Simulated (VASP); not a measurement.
**LiBH$_{4}$ (strained database structure), PBE single-point calculation: the unnamed code's output and VASP's**

```cif
data_structure
_symmetry_space_group_name_H-M 'P 1'
_symmetry_Int_Tables_number 1
_cell_length_a 4.0212
_cell_length_b 4.1071
_cell_length_c 4.1071
_cell_angle_alpha 58.621
_cell_angle_beta 60.690
_cell_angle_gamma 60.690
_cell_volume 47.92
loop_
_atom_site_label
_atom_site_type_symbol
_atom_site_fract_x
_atom_site_fract_y
_atom_site_fract_z
_atom_site_occupancy
Li1 Li 0.00000 0.00000 0.00000 1
B1 B 0.50000 0.50000 0.50000 1
H1 H 0.37319 0.38112 0.38112 1
H2 H 0.86457 0.38112 0.38112 1
H3 H 0.38112 0.37319 0.86457 1
H4 H 0.38112 0.86457 0.37319 1
```

The unnamed code printed

```
SCF 1 converged in 6 iterations: F = -425.707401 eV  dr2 = 9.57e-11
  greatest PAW one-centre occupation: 1.000 electrons in one spin orbital (limit 2), on the Li atom at site 0 (counted from 0), in its partial waves of l = 0
NSCF: frozen V_eff on 6 k-points
SCF converged after 6 iterations
Free energy (F): -425.707401 eV
Harris-Foulkes:  -425.707401 eV  (|F-HF|=3.89e-10)
Internal energy: -425.707401 eV  (E = F + TS)
E sigma→0 (E₀):  -425.707401 eV
Fermi energy:    1.655334 eV
--- Per-component energies (eV) ---
  E_band       = -123.659370
  E_kinetic    = 127.497129
  E_local      = -258.385162  (includes V_loc(G=0)·N_el)
  E_nonlocal   = -15.402502
  E_hartree    = 70.244912
  E_xc         = -79.793612
  E_vxc        = -99.515293  (∫ρ·V_xc dr)
  E_paw        = -101.951684  (= ΣΔE_a)
  E_vpaw       = -18.338085  (= ΣTr[D̂ρ^β])
  E_aug_tail   = -0.005342  (compensation charges beyond the density's cutoff)
  E_ewald      = -167.911140
  E_smearing   = -0.000000  (= −TS)
  E_closure    = -0.000000  (closes the sum)
  Σ components = -425.707401   (vs F -425.707401, Δ=0.00e0)
--- Forces (eV/Å), atoms counted from 1 ---
  atom   1  Li     0.00000000    -0.00000000    -0.00000000
  atom   2  B     -0.00000000     0.00000000    -0.00000000
  atom   3  H     -0.07128166    -0.07009152    -0.07009152
  atom   4  H     -0.07128166     0.07009152     0.07009152
  atom   5  H      0.07128166     0.07009152    -0.07009152
  atom   6  H      0.07128166    -0.07009152     0.07009152
  max |Σ_I F_I| component: 1.53e-16 eV/Å
--- Stress (GPa, compression-positive) ---
        0.306139       0.000000      -0.000000
        0.000000       0.370687       0.000000
       -0.000000       0.000000       0.370687
  P = ⅓ Tr σ = 0.3492 GPa (3.492 kbar)
--- Band table (eV; the first three rows and the last of 59) ---
  k-point 0: bands = ["-45.8182", "-9.0448", "-1.5614", "-1.4500", "-1.4500", "5.8093", "7.4246", "7.6276", "7.6276", "9.6524"]
  k-point 1: bands = ["-45.8181", "-8.9202", "-1.9343", "-1.5684", "-1.4844", "6.0233", "7.0121", "7.5748", "7.7430", "10.1243"]
  k-point 2: bands = ["-45.8180", "-8.5735", "-2.9222", "-1.6953", "-1.5632", "5.5191", "7.4234", "7.6423", "7.7351", "10.3531"]
  k-point 58: bands = ["-45.8176", "-7.2169", "-4.5856", "-2.8365", "-2.3167", "6.4934", "6.5657", "7.5589", "7.7848", "11.0741"]
```

The two codes use different PAW datasets and cutoffs. VASP's cell holds 10 valence electrons and the unnamed code's 10. The unnamed code's stress includes a Pulay correction; VASP's doesn't.

Question: What does VASP give for the same cell and level of theory?

Answer: gap between bands v and c 6.21 eV; least direct gap 6.42 eV; pressure 0.2 GPa; largest force 0.13 eV/Å.

From OUTCAR

```
k-points           NKPTS =     59   k-points in BZ     NKDIM =     59   number of bands    NBANDS=     14

   NELECT =      10.0000    total number of electrons

   dimension x,y,z NGX =    30 NGY =   32 NGZ =   32
   dimension x,y,z NGXF=    60 NGYF=   64 NGZF=   64

  energy-cutoff  :      520.00
  volume of cell :       47.92
      direct lattice vectors                 reciprocal lattice vectors
     0.000000000  2.843387007  2.843387007    -0.168710181  0.175846622  0.175846622
     2.963662277  0.000000000  2.843387007     0.168710181 -0.175846622  0.175846622
     2.963662277  2.843387007  0.000000000     0.168710181  0.175846622 -0.175846622

 k-points in reciprocal lattice and weights: KPOINTS created by Atomic Simulation Env
   0.00000000  0.00000000  0.00000000       0.002
   0.12500000  0.00000000  0.00000000       0.016
   0.25000000  0.00000000  0.00000000       0.016
   0.37500000  0.00000000  0.00000000       0.016
   0.50000000  0.00000000  0.00000000       0.008
   0.12500000  0.12500000  0.00000000       0.008
   0.25000000  0.12500000  0.00000000       0.031
   0.37500000  0.12500000  0.00000000       0.031
   ...

 E-fermi :  -1.8368

 k-point     1 :       0.0000    0.0000    0.0000
  band No.  band energies     occupation
      1     -46.6854      2.00000
      2      -9.8921      2.00000
      3      -2.4082      2.00000
      4      -2.2968      2.00000
      5      -2.2968      2.00000
      6       4.9700      0.00000
      7       6.5743      0.00000
      8       6.7777      0.00000
      9       6.7777      0.00000
     10       8.8090      0.00000
     11       9.8135      0.00000
     12      10.4180      0.00000
     13      10.4181      0.00000
     14      11.6722      0.00000

 k-point     2 :       0.1250    0.0000    0.0000
  band No.  band energies     occupation
      1     -46.6854      2.00000
      2      -9.7676      2.00000
      3      -2.7813      2.00000
      4      -2.4154      2.00000
      5      -2.3314      2.00000
      6       5.1821      0.00000
      7       6.1651      0.00000
      8       6.7248      0.00000
      9       6.8932      0.00000
     10       9.2783      0.00000
     11       9.5274      0.00000
     12       9.7658      0.00000
     13      11.0353      0.00000
     14      12.9188      0.00000

 k-point     3 :       0.2500    0.0000    0.0000
  band No.  band energies     occupation
      1     -46.6852      2.00000
      2      -9.4209      2.00000
      3      -3.7689      2.00000
      4      -2.5423      2.00000
      5      -2.4103      2.00000
      6       4.6730      0.00000
      7       6.5746      0.00000
      8       6.8002      0.00000
      9       6.8854      0.00000
     10       9.5056      0.00000
     11       9.6176      0.00000
     12       9.8162      0.00000
     13      13.2441      0.00000
     14      14.9615      0.00000

 k-point     4 :       0.3750    0.0000    0.0000
  band No.  band energies     occupation
      1     -46.6851      2.00000
      2      -8.9690      2.00000
      3      -4.7626      2.00000
      4      -2.6566      2.00000
      5      -2.4839      2.00000
      6       4.1070      0.00000
      7       6.2410      0.00000
      8       6.5678      0.00000
      9       7.9226      0.00000
     10      10.0511      0.00000
     11      10.5970      0.00000
     12      10.8165      0.00000
     13      14.0718      0.00000
     14      15.4851      0.00000

 k-point     5 :       0.5000    0.0000    0.0000
  band No.  band energies     occupation
      1     -46.6850      2.00000
      2      -8.7245      2.00000
      3      -5.2102      2.00000
      4      -2.7017      2.00000
      5      -2.5130      2.00000
      6       3.9099      0.00000
      7       6.0829      0.00000
      8       6.4066      0.00000
      9       8.4828      0.00000
     10      10.3599      0.00000
     11      11.5385      0.00000
     12      11.9147      0.00000
     13      13.1649      0.00000
     14      14.2462      0.00000

 k-point     6 :       0.1250    0.1250    0.0000
  band No.  band energies     occupation
      1     -46.6854      2.00000
      2      -9.7211      2.00000
      3      -2.7149      2.00000
      4      -2.5705      2.00000
      5      -2.4377      2.00000
      6       5.3968      0.00000
      7       5.8818      0.00000
      8       6.7426      0.00000
      9       6.9606      0.00000
     10       8.3305      0.00000
     11      10.5364      0.00000
     12      10.5365      0.00000
     13      11.0093      0.00000
     14      12.0968      0.00000

 ...

  Total        0.0360616      0.0568020      0.0568020      0.0000000      0.0000000      0.0000000
  in kB        1.2056607      1.8990811      1.8990811      0.0000000      0.0000000      0.0000000
  external PRESSURE =       1.6679410 kB  Pullay stress =       0.0000000 kB

 POSITION                                       TOTAL-FORCE (eV/Angst)
 -----------------------------------------------------------------------------------
      0.00000      0.00000      0.00000        -0.000000     -0.000000     -0.000000
      2.96366      2.84339      2.84339        -0.000000     -0.000000     -0.000000
      2.25904      2.14480      2.14480        -0.078292     -0.076998     -0.076998
      2.25904      3.54197      3.54197        -0.078292      0.076998      0.076998
      3.66829      3.54197      2.14480         0.078292      0.076998     -0.076998
      3.66829      2.14480      3.54197         0.078292     -0.076998      0.076998
 -----------------------------------------------------------------------------------
    total drift:                               -0.000002      0.000001      0.000001

  FREE ENERGIE OF THE ION-ELECTRON SYSTEM (eV)
  ---------------------------------------------------
  free  energy   TOTEN  =       -23.7750462733 eV

  energy  without entropy=      -23.7750462733  energy(sigma->0) =      -23.77504627
```

Cost: the PBE single point behind this (6 atoms in its input) took 38 s on one MPI rank of Intel Xeon Platinum 8488C. Launch command: `mpirun -np 1 vasp_std`. The host was shared with other jobs.
